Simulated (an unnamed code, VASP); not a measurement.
**Cross-check of BaO between VASP and the unnamed code**

Aim: how closely do two programs agree when they are given the same cell, functional and k mesh? Other levels of theory on this material are compared in a session of their own.

Main program and level: unnamed code; plane waves, with VASP 6.6.1 beside it; dielectric response at PBE.

The database entry behind the starting cell differs from later determinations by our own check (about 0.7 % short), so it need not match the best structure at ambient conditions.

**1. The starting structure**

Symmetry: Fm-3m, No. 225, cubic system. Conventional cell: a = 5.500 Å, b = 5.500 Å, c = 5.500 Å, α = 90.00°, β = 90.00°, γ = 90.00°. Nearest to Ba lie 6 O at 2.75 Å. Nearest to O lie 6 Ba at 2.75 Å. Farther neighbours and most contacts between anions are not listed.

**2. The unnamed code: dielectric response, PBE**

The unnamed code runs on its default PAW (the set named soft_2) files.

The response to a field tests empty states and converges slowly with the mesh.

input.yaml reads:

```yaml
crystal:
  lattice:
    - [0.0, 2.75, 2.75]
    - [2.75, 0.0, 2.75]
    - [2.75, 2.75, 0.0]
  atoms:
    - { symbol: Ba, position: [0.0, 0.0, 0.0] }
    - { symbol: O, position: [0.5, 0.5, 0.5] }
hamiltonian:
  xc: pbe
  pseudopotentials: { kind: paw }
kpoints:
  mp_grid: { grid: [8, 8, 8] }
scf:
  occupations: { method: fixed }
dielectric:
  method: response
```

Command:

```console
$ dft run input.yaml --threads 2 --pin off --max-ram 4608MiB --backend cpu --events-out ev --progress --plain --runs-dir out
```

Numbers of over 12 decimals in the logs are rounded to 6 here.

Log:

```text
Engine: dft, x86_64-unknown-linux-gnu
Pseudopotentials: kind: paw
Pseudopotential: Ba, paw, valence charge 10, recommended cutoff 420 eV (normal), Ba.paw
Pseudopotential: O, paw, valence charge 6, recommended cutoff 420 eV (normal), O.paw
Functional definition: PBE
  parameter kappa = 0.804
  parameter beta = 0.066725
  exchange = pbe_x(kappa = kappa, mu = beta*pi^2/3)
  correlation = pbe_c(beta = beta)
Crystal: 2 atoms, lattice volume = 41.594 Å³
Basis set: ecut = 420 eV, 869 PW (Γ), exchange–correlation on 54×54×54 points (8 copies of the dense FFT grid, shifted against one another)
Bands: 12, of which v1, the nominal top of the filled ones, is band 8 counted from 1 (7 counted from 0)
Symmetry: 48 space group operations
k-points: 59 of 512 (irreducible under 8 space group operations, time reversal used)
Non-local potential: Ba, projectors of the file, l = 0: 3, l = 1: 2, l = 2: 2, l = 3: 2
Non-local potential: O, projectors of the file, l = 0: 2, l = 1: 2, l = 2: 1
PAW form: soft (Blöchl's): semilocal exchange-correlation on the pseudo side does not see the compensation charge
PAW one-centre angular grid: Ba, 194 points (default); XC on 64 Gauss nodes
PAW one-centre angular grid: O, 110 points (default); XC on 64 Gauss nodes
Initial density: superposition of atomic densities (neutral atoms: chi_scale 0, normalization atom), corrected by the library's trained network
Initial wavefunctions: pseudopotential atomic-orbital guess
Functional: x = pbe(κ = 0.804, μ = 0.219515), c = pbe(β = 0.066725)
SCF iter   1: F=—  HF=-6519.530583 eV  |F-HF|=—  |Δ(HF+E_count)|=         —  Δρ=5.38e-4  dr2=3.73e-5  ethr=1.77e-3  ⟨swp⟩=5.1  Hψ=4186  notcnv=0  defer=101
preconditioner: auto → none  [insulator: Δε(μ)=1.952 eV  Ē_g=13.349 eV  n_scr=14 (ndim 8)  ℏωp=21.5 eV  f_vac=0.000  ε∞_Penn≈3.6]
SCF iter   2: F=—  HF=-6519.530901 eV  |F-HF|=—  |Δ(HF+E_count)|=   3.19e-4  Δρ=9.98e-4  dr2=5.05e-4  ethr=2.33e-7  ⟨swp⟩=3.0  Hψ=1990  notcnv=0  defer=114
SCF iter   3: F=—  HF=-6519.530838 eV  |F-HF|=—  |Δ(HF+E_count)|=   6.30e-5  Δρ=2.72e-4  dr2=1.50e-5  ethr=2.33e-7  ⟨swp⟩=2.1  Hψ=1219  notcnv=0  defer=110
SCF iter   4: F=—  HF=-6519.530907 eV  |F-HF|=—  |Δ(HF+E_count)|=   6.95e-5  Δρ=3.06e-4  dr2=3.66e-5  ethr=9.37e-8  ⟨swp⟩=2.0  Hψ=1223  notcnv=0  defer=111  recentre
SCF iter   5: F=—  HF=-6519.530901 eV  |F-HF|=—  |Δ(HF+E_count)|=   6.03e-6  Δρ=6.38e-5  dr2=7.74e-7  ethr=9.37e-8  ⟨swp⟩=2.0  Hψ=885  notcnv=0  defer=83
SCF iter   6: F=—  HF=-6519.530904 eV  |F-HF|=—  |Δ(HF+E_count)|=   2.79e-6  Δρ=3.33e-5  dr2=4.90e-7  ethr=4.83e-9  ⟨swp⟩=2.3  Hψ=1132  notcnv=0  defer=72
SCF iter   7: F=—  HF=-6519.530904 eV  |F-HF|=—  |Δ(HF+E_count)|=   6.01e-8  Δρ=1.08e-5  dr2=5.96e-8  ethr=3.06e-9  ⟨swp⟩=2.0  Hψ=835  notcnv=0  defer=73
SCF iter   8: F=—  HF=-6519.530904 eV  |F-HF|=—  |Δ(HF+E_count)|=   9.64e-9  Δρ=3.34e-6  dr2=5.92e-9  ethr=3.73e-10  ⟨swp⟩=1.9  Hψ=881  notcnv=0  defer=73
SCF iter   9: F=—  HF=-6519.530904 eV  |F-HF|=—  |Δ(HF+E_count)|=   1.02e-9  Δρ=1.20e-6  dr2=7.30e-10  ethr=3.70e-11  ⟨swp⟩=1.9  Hψ=827  notcnv=0  defer=73
SCF iter  10: F=-6519.530904 eV  HF=-6519.530904 eV  |F-HF|=1.82e-12  |Δ(HF+E_count)|=  1.27e-10  Δρ=3.44e-8  dr2=4.00e-13  ethr=1.00e-12  ⟨swp⟩=5.2  Hψ=4564  notcnv=0
SCF 1 converged in 10 iterations: F = -6519.530904 eV  dr2 = 4.00e-13
  greatest PAW one-centre occupation: 0.955 electrons in one spin orbital (limit 2), on the Ba atom at site 0 (counted from 0), in its partial waves of l = 0
DFPT response loops at Γ: preconditioner auto → none (the input reference at scf.mixing.eps_inf says where Resta's filter doesn't serve); β = 0.50; Broyden in place of MSR1
SCF converged after 10 iterations
Free energy (F): -6519.530904 eV
Harris-Foulkes:  -6519.530904 eV  (|F-HF|=1.82e-12)
Internal energy: -6519.530904 eV  (E = F + TS)
E sigma→0 (E₀):  -6519.530904 eV
Fermi energy:    8.883102 eV
--- Per-component energies (eV) ---
  E_band       = -10.470481
  E_kinetic    = 345.765044
  E_local      = -552.959295  (includes V_loc(G=0)·N_el)
  E_nonlocal   = 105.123410
  E_hartree    = 197.716298
  E_xc         = -244.249347
  E_vxc        = -232.889795  (∫ρ·V_xc dr)
  E_paw        = -5383.494425  (= ΣΔE_a)
  E_vpaw       = -70.944857  (= ΣTr[D̂ρ^β])
  E_aug_tail   = 0.002401  (compensation charges beyond the density's cutoff)
  E_ewald      = -987.434990
  E_smearing   = -0.000000  (= −TS)
  E_closure    = -0.000000  (closes the sum)
  Σ components = -6519.530904   (vs F -6519.530904, Δ=0.00e0)
--- Band table (eV; the first three rows and the last of 59) ---
  k-point 0: bands = [... 4 lower, -1.4102, 8.3680, 8.3680, 8.3680, 12.5709, 13.6143, 13.6143, 13.6143]
  k-point 1: bands = [... 4 lower, -1.4290, 8.0583, 8.1845, 8.1845, 13.1805, 13.4294, 13.8816, 13.8816]
  k-point 2: bands = [... 4 lower, -1.4734, 7.4716, 7.7880, 7.7880, 13.2557, 14.6168, 14.6168, 14.7789]
  k-point 58: bands = [... 4 lower, -1.4858, 7.4440, 8.6490, 8.6490, 13.4054, 13.4054, 15.8639, 18.2582]
--- Dielectric response (ions clamped): 1 representative field direction + reference, on 59 of 512 k-points (Σ response iterations 7) ---
  k mesh reduced under 8 symmetry operations, with k and −k counted as one. Each operation leaves every solved perturbation unchanged. A smaller set is not considered because the run solves the response to a homogeneous field
  ε∞ (high-frequency dielectric tensor):
        4.203875    -0.000000    -0.000000
        0.000000     4.203875    -0.000000
        0.000000     0.000000     4.203875
  Born effective charges Z* (e; rows j = field, columns β = displacement):
    site 0:
         2.77034    0.00000   -0.00000
        -0.00000    2.77034    0.00000
         0.00000   -0.00000    2.77034
    site 1:
        -2.77034   -0.00000    0.00000
         0.00000   -2.77034   -0.00000
         0.00000    0.00000   -2.77034
  Z* charge neutrality: 1.931e-5 e pre-enforcement
  k-mesh period / interband length: 31.1 Å / 1.45 Å = 21.52 at k = (0.0000, 0.0000, 0.0000), direct gap 4.203 eV — 14 or more, which is no proof of convergence
```

It took 5.5 s on 2 threads of Intel Xeon Platinum 8259CL at 2.50GHz (Skylake/Cascade Lake), shared host; peak memory 0.45 GiB; 10 s of CPU time.

The column dr2 measures how far the density is from self-consistency, as an energy; F and HF (Harris–Foulkes) agree once it is small.

(Continued in part 2 of 2.)

[Lines on the potential files, build, host, timing and source positions are cut from VASP's logs without a mark.]

[Logs are printed without paths, hosts, clocks, repeated set-up lines and the standing remarks that a program may print on its own settings, such as how far it seeks lower states.]

[Hosts, paths, dates, database ids (printed as entryN), source tags and the programs' standing remarks are cut or masked in the printed files.]
